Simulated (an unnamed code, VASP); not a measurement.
**MnS (Browneite) in two plane-wave programs**

Aim: how closely do two programs agree when they are given the same cell, functional and k mesh? The cell is taken from a series of VASP runs on this material, whose earlier steps may have relaxed, scaled or displaced it; both programs get it as it stands.

Main program and level: unnamed code; plane waves, with VASP 6.6.1 beside it; single point at PBE, DFT+U.

## Step 1: Set-up

The structure is cubic, space group F-43m (No. 216). The conventional cell has a = 5.600 Å, b = 5.600 Å, c = 5.600 Å, α = 90.00°, β = 90.00°, γ = 90.00°. Nearest to Mn lie 4 S at 2.42 Å. S has 4 Mn at 2.42 Å nearest. Farther neighbours and most contacts between anions are not listed.

## Step 2: VASP: single point, PBE, DFT+U

A single point gives forces, pressure and levels at one fixed geometry, so differences don't come from the geometry; what else differs is listed under the comparison.

Lines of VASP's logs that name or quote its potential files are left out.

Contents of INCAR:

```
SYSTEM = MnS
PREC = Accurate
ENCUT = 350
EDIFF = 1E-06
NELM = 150
ISMEAR = -1
SIGMA = 0.02
LREAL = .FALSE.
ALGO = Normal
GGA = PE
NBANDS = 27
ISPIN = 2
MAGMOM = 4.5 -4.5 0 0
LDAU = .TRUE.
LDAUTYPE = 2
LDAUL = 2 -1
LDAUU = 4 0
LDAUJ = 0 0
LDAUPRINT = 1
LASPH = .TRUE.
LMAXMIX = 4
LORBIT = 11
LWAVE = .FALSE.
LCHARG = .TRUE.
KPAR = 4
AMIX = 0.2
BMIX = 1E-04
AMIX_MAG = 0.8
BMIX_MAG = 1E-04
```

Contents of POSCAR:

```
MnS
1.0
    0.0000000000      2.8000000000      2.8000000000
    2.8000000000      0.0000000000      2.8000000000
    5.6000000000      5.6000000000      0.0000000000
Mn S
2 2
Direct
    0.0000000000      0.0000000000      0.0000000000
    0.0000000000      0.0000000000      0.5000000000
    0.2500000000      0.2500000000      0.1250000000
    0.2500000000      0.2500000000      0.6250000000
```

Contents of KPOINTS:

```
Automatic mesh
0
Gamma
10 10 5
0 0 0
```

PAW data sets: Mn_pv and S (PBE family, release 64).

Run with:

```console
mpirun -np 4 vasp_std
```

Numbers of over 12 decimals in the logs are rounded to 6 here.

What it wrote:

```text
[banner, memory and clock lines left out]
running    4 mpi-ranks, on    1 nodes
 distrk:  each k-point on    1 cores,    4 groups
 distr:  one band on    1 cores,    1 groups

 POSCAR found type information on POSCAR MnS
 POSCAR found :  2 types and       4 ions
 LDA part: xc-table for (Slater+PW92), standard interpolation
|                                                                             |
|           W    W    AA    RRRRR   N    N  II  N    N   GGGG   !!!           |
|           W    W   A  A   R    R  NN   N  II  NN   N  G    G  !!!           |
|           W    W  A    A  R    R  N N  N  II  N N  N  G       !!!           |
|           W WW W  AAAAAA  RRRRR   N  N N  II  N  N N  G  GGG   !            |
|           WW  WW  A    A  R   R   N   NN  II  N   NN  G    G                |
|           W    W  A    A  R    R  N    N  II  N    N   GGGG   !!!           |
|                                                                             |
|     Your reciprocal lattice and k-lattice belong to different lattice       |
|     classes:                                                                |
|                                                                             |
|        The reciprocal lattice is rhombohedral (trigonal),                   |
|        whereas your k-lattice is body-centered cubic.                       |
|                                                                             |
|     Results are often still useful ...                                      |
|                                                                             |

 POSCAR, INCAR and KPOINTS ok, starting setup
 FFT: planning ... GRIDC
 FFT: planning ... GRID_SOFT
 FFT: planning ... GRID
 WAVECAR not read
 entering main loop
       N       E                     dE             d eps       ncg     rms          rms(c)
DAV:   1     0.299799923772E+03    0.29980E+03   -0.17573E+04  7256   0.109E+03
DAV:   2    -0.263826618163E+01   -0.30244E+03   -0.29261E+03  6463   0.339E+02
DAV:   3    -0.250876758567E+02   -0.22449E+02   -0.22237E+02  7338   0.975E+01
DAV:   4    -0.256300668636E+02   -0.54239E+00   -0.54136E+00  7369   0.156E+01
DAV:   5    -0.256400362994E+02   -0.99694E-02   -0.99677E-02  7705   0.235E+00    0.144E+01
DAV:   6    -0.260636158403E+02   -0.42358E+00   -0.67451E+00  7157   0.250E+01    0.137E+01
DAV:   7    -0.260198568455E+02    0.43759E-01   -0.25204E+00  8418   0.145E+01    0.121E+01
DAV:   8    -0.260072278082E+02    0.12629E-01   -0.64138E-01  6696   0.492E+00    0.742E+00
DAV:   9    -0.260040261431E+02    0.32017E-02   -0.28682E-02  7907   0.240E+00    0.462E+00
DAV:  10    -0.260055279300E+02   -0.15018E-02   -0.34694E-02  6845   0.155E+00    0.775E-01
DAV:  11    -0.260042087789E+02    0.13192E-02   -0.53332E-03  8417   0.680E-01    0.264E-01
DAV:  12    -0.260042280855E+02   -0.19307E-04   -0.28426E-03  6834   0.540E-01    0.236E-01
DAV:  13    -0.260042757747E+02   -0.47689E-04   -0.20245E-04  7770   0.145E-01    0.180E-01
DAV:  14    -0.260043097877E+02   -0.34013E-04   -0.12958E-04  7140   0.161E-01    0.362E-02
DAV:  15    -0.260043142676E+02   -0.44799E-05   -0.46695E-05  7798   0.479E-02    0.171E-02
DAV:  16    -0.260043131895E+02    0.10780E-05   -0.55987E-06  7685   0.201E-02    0.737E-03
DAV:  17    -0.260043133568E+02   -0.16726E-06   -0.60245E-07  3528   0.441E-03
   1 F= -.26004313E+02 E0= -.26004313E+02  d E =-.650759E-14  mag=    -0.0000
```

Parts of OUTCAR (step 2):

```text
ion  position               nearest neighbor table
   1  0.000  0.000  0.000-   3 2.42   4 2.42   3 2.42   3 2.42
   2  0.000  0.000  0.500-   3 2.42   4 2.42   4 2.42   4 2.42
   3  0.250  0.250  0.125-   1 2.42   1 2.42   1 2.42   2 2.42
   4  0.250  0.250  0.625-   2 2.42   2 2.42   1 2.42   2 2.42

  LATTYP: Found a trigonal (rhomboedric) cell.
 ALAT       =     6.8585712798
 COS(alpha) =     0.8333333333

 Subroutine GETGRP returns: Found  6 space group operations
 (whereof  6 operations were pure point group operations)

The static configuration has the point symmetry C_3v.

 Found     58 irreducible k-points:

   k-points           NKPTS =     58   k-points in BZ     NKDIM =     58   number of bands    NBANDS=     27

   dimension x,y,z NGX =    24 NGY =   24 NGZ =   48
   dimension x,y,z NGXF=    48 NGYF=   48 NGZF=   96

   ENCUT  =  350.0 eV  25.72 Ry    5.07 a.u.   6.04  6.04 12.08*2*pi/ulx,y,z

   NELECT =      38.0000    total number of electrons

 k-points in reciprocal lattice and weights: Automatic mesh
   0.00000000  0.00000000  0.00000000       0.002
   0.10000000  0.00000000  0.00000000       0.012
   0.20000000  0.00000000  0.00000000       0.012
   0.30000000  0.00000000  0.00000000       0.012
   0.40000000  0.00000000  0.00000000       0.012
   0.50000000  0.00000000  0.00000000       0.006
   0.10000000  0.10000000  0.00000000       0.012
   0.20000000  0.10000000  0.00000000       0.024
   0.30000000  0.10000000  0.00000000       0.024
[...]
-0.10000000  0.00000000  0.40000000       0.012
   0.50000000  0.40000000  0.40000000       0.024

atom =   1  type =  1  l = 2

 onsite density matrix

spin component  1

  0.9346  0.0015  0.0004  0.0015  0.0000
  0.0015  0.9346  0.0002 -0.0015 -0.0004
  0.0004  0.0002  0.9312  0.0002 -0.0000
  0.0015 -0.0015  0.0002  0.9346  0.0004
  0.0000 -0.0004 -0.0000  0.0004  0.9312

spin component  2

  0.0662 -0.0028 -0.0009 -0.0028  0.0000
 -0.0028  0.0662 -0.0005  0.0028  0.0008
 -0.0009 -0.0005  0.0200 -0.0005  0.0000
 -0.0028  0.0028 -0.0005  0.0662 -0.0008
  0.0000  0.0008  0.0000 -0.0008  0.0200

 occupancies and eigenvectors

  o =  0.0200  v =  0.0000  0.0000  0.0000  0.0000  0.0000 -0.0110 -0.0207 -0.5313  0.0097  0.8468      0.0000  0.0000  0.0000  0.0000  0.0000  0.0000  0.0000  0.0000  0.0000  0.0000
  o =  0.0200  v =  0.0000  0.0000  0.0000  0.0000  0.0000 -0.0176  0.0008 -0.8468 -0.0183 -0.5313      0.0000  0.0000  0.0000  0.0000  0.0000  0.0000  0.0000  0.0000  0.0000  0.0000
[...]
-0.0000  0.0008  0.0000 -0.0008  0.0200

spin component  2

  0.9346  0.0015  0.0004  0.0015  0.0000
  0.0015  0.9346  0.0002 -0.0015 -0.0004
  0.0004  0.0002  0.9312  0.0002  0.0000
  0.0015 -0.0015  0.0002  0.9346  0.0004
  0.0000 -0.0004  0.0000  0.0004  0.9312

 occupancies and eigenvectors

  o =  0.0200  v = -0.0011 -0.0185 -0.0524  0.0174  0.9983  0.0000  0.0000  0.0000  0.0000  0.0000      0.0000  0.0000  0.0000  0.0000  0.0000  0.0000  0.0000  0.0000  0.0000  0.0000
  o =  0.0200  v =  0.0207  0.0094  0.9983  0.0113  0.0524  0.0000  0.0000  0.0000  0.0000  0.0000      0.0000  0.0000  0.0000  0.0000  0.0000  0.0000  0.0000  0.0000  0.0000  0.0000
  o =  0.0635  v = -0.7726 -0.1581  0.0240 -0.6144  0.0082  0.0000  0.0000  0.0000  0.0000  0.0000      0.0000  0.0000  0.0000  0.0000  0.0000  0.0000  0.0000  0.0000  0.0000  0.0000
  o =  0.0635  v = -0.2634 -0.8008  0.0082  0.5373 -0.0240  0.0000  0.0000  0.0000  0.0000  0.0000      0.0000  0.0000  0.0000  0.0000  0.0000  0.0000  0.0000  0.0000  0.0000  0.0000
  o =  0.0718  v = -0.5774  0.5774 -0.0000  0.5774  0.0000  0.0000  0.0000  0.0000  0.0000  0.0000      0.0000  0.0000  0.0000  0.0000  0.0000  0.0000  0.0000  0.0000  0.0000  0.0000
  o =  0.9312  v =  0.0000  0.0000  0.0000  0.0000  0.0000 -0.0862 -0.0483  0.9920 -0.0379 -0.0689      0.0000  0.0000  0.0000  0.0000  0.0000  0.0000  0.0000  0.0000  0.0000  0.0000
  o =  0.9312  v =  0.0000  0.0000  0.0000  0.0000  0.0000 -0.0060  0.0716  0.0689 -0.0776  0.9920      0.0000  0.0000  0.0000  0.0000  0.0000  0.0000  0.0000  0.0000  0.0000  0.0000
  o =  0.9315  v =  0.0000  0.0000  0.0000  0.0000  0.0000  0.5774 -0.5774 -0.0000 -0.5774  0.0000      0.0000  0.0000  0.0000  0.0000  0.0000  0.0000  0.0000  0.0000  0.0000  0.0000
  o =  0.9362  v =  0.0000  0.0000  0.0000  0.0000  0.0000  0.0963  0.7463  0.0125 -0.6500 -0.1050      0.0000  0.0000  0.0000  0.0000  0.0000  0.0000  0.0000  0.0000  0.0000  0.0000
  o =  0.9362  v =  0.0000  0.0000  0.0000  0.0000  0.0000  0.8062  0.3197  0.1050  0.4865  0.0125      0.0000  0.0000  0.0000  0.0000  0.0000  0.0000  0.0000  0.0000  0.0000  0.0000

 average (electrostatic) potential at core
       1 -70.6860       2 -70.6860       3 -86.9730       4 -86.9730

 E-fermi :   4.2320

 spin component 1
 k-point     1 :       0.0000    0.0000    0.0000
  band No.  band energies     occupation
    ...
     15       1.7162      1.00000
     16       1.7162      1.00000
     17       2.9508      1.00000
     18       3.6564      1.00000
     19       3.6564      1.00000
     20       5.9304      0.00000
     21       7.0726      0.00000
     22       7.0726      0.00000
     23       7.5888      0.00000
     24       8.4322      0.00000
    ...

 k-point     2 :       0.1000    0.0000    0.0000
  band No.  band energies     occupation
    ...
     15       1.5215      1.00000
     16       1.6947      1.00000
     17       2.8286      1.00000
     18       3.2620      1.00000
     19       3.5436      1.00000
     20       6.3881      0.00000
     21       6.9951      0.00000
     22       7.0657      0.00000
     23       7.6069      0.00000
     24       8.3401      0.00000
    ...

 k-point     3 :       0.2000    0.0000    0.0000
  band No.  band energies     occupation
    ...
     15       1.0868      1.00000
     16       1.6313      1.00000
     17       2.2125      1.00000
     18       2.8985      1.00000
     19       3.2695      1.00000
     20       6.7067      0.00000
     21       7.0645      0.00000
     22       7.2366      0.00000
     23       7.4087      0.00000
     24       8.1087      0.00000
    ...

 k-point     4 :       0.3000    0.0000    0.0000
  band No.  band energies     occupation
    ...
     15       0.5916      1.00000
     16       1.5329      1.00000
     17       1.5752      1.00000
     18       2.7042      1.00000
     19       2.9647      1.00000
     20       6.3889      0.00000
     21       7.0341      0.00000
     22       7.1102      0.00000
     23       7.6550      0.00000
     24       7.9583      0.00000
    ...

 k-point     5 :       0.4000    0.0000    0.0000
  band No.  band energies     occupation
    ...
     15       0.4037      1.00000
     16       1.4273      1.00000
     17       1.4453      1.00000
     18       2.5744      1.00000
     19       2.7423      1.00000
     20       6.0743      0.00000
     21       6.8173      0.00000
     22       7.2242      0.00000
     23       7.2774      0.00000
     24       7.8308      0.00000
    ...

 k-point     6 :       0.5000    0.0000    0.0000
  band No.  band energies     occupation
    ...
     15       0.4326      1.00000
     16       1.3777      1.00000
     17       1.5138      1.00000
     18       2.5361      1.00000
     19       2.6631      1.00000
     20       5.9467      0.00000
     21       6.6923      0.00000
     22       7.1307      0.00000
     23       7.3273      0.00000
     24       7.6728      0.00000
    ...

  Total        1.8871768      1.8871768      1.8871768     -0.3475649      0.3475649      0.3475649
  in kB       34.4341282     34.4341282     34.4341282     -6.3417981      6.3417981      6.3417981
  external PRESSURE =      34.4341282 kB  Pullay stress =       0.0000000 kB

  energy-cutoff  :      350.00
  volume of cell :       87.81
      direct lattice vectors                 reciprocal lattice vectors
     0.000000000  2.800000000  2.800000000    -0.178571429  0.178571429  0.178571429
     2.800000000  0.000000000  2.800000000     0.178571429 -0.178571429  0.178571429
     5.600000000  5.600000000  0.000000000     0.089285714  0.089285714 -0.089285714

 POSITION                                       TOTAL-FORCE (eV/Angst)
 -----------------------------------------------------------------------------------
      0.00000      0.00000      0.00000        -0.069236     -0.069236      0.069236
      2.80000      2.80000      0.00000        -0.069236     -0.069236      0.069236
      1.40000      1.40000      1.40000         0.069236      0.069236     -0.069236
      4.20000      4.20000      1.40000         0.069236      0.069236     -0.069236
 -----------------------------------------------------------------------------------
    total drift:                                0.000070      0.000070     -0.000080

  FREE ENERGIE OF THE ION-ELECTRON SYSTEM (eV)
  ---------------------------------------------------
  free  energy   TOTEN  =       -26.0043133568 eV

  energy  without entropy=      -26.0043133568  energy(sigma->0) =      -26.00431336

 total charge
# of ion       s       p       d       tot
------------------------------------------
    1        0.263   6.214   4.886  11.364
    2        0.263   6.214   4.886  11.364
    3        1.312   2.483   0.000   3.794
    4        1.312   2.483   0.000   3.794
--------------------------------------------------
tot          3.150  17.393   9.773  30.316

 magnetization (x)
# of ion       s       p       d       tot
------------------------------------------
    1        0.037   0.049   4.418   4.504
    2       -0.037  -0.049  -4.418  -4.504
    3        0.003   0.008   0.000   0.011
    4       -0.003  -0.008   0.000  -0.011
--------------------------------------------------
tot          0.000   0.000   0.000   0.000

[... 1 further part left out ...]
```

The magnetic state follows from one typed start and may not be the lowest.

(Part 1 of 2 ends here.)

[Lines on the potential files, build, host, timing and source positions are cut from VASP's logs without a mark.]

[Logs are printed without paths, hosts, clocks, repeated set-up lines and the standing remarks that a program may print on its own settings, such as how far it seeks lower states.]

[Hosts, paths, dates, database ids (printed as entryN), source tags and the programs' standing remarks are cut or masked in the printed files.]
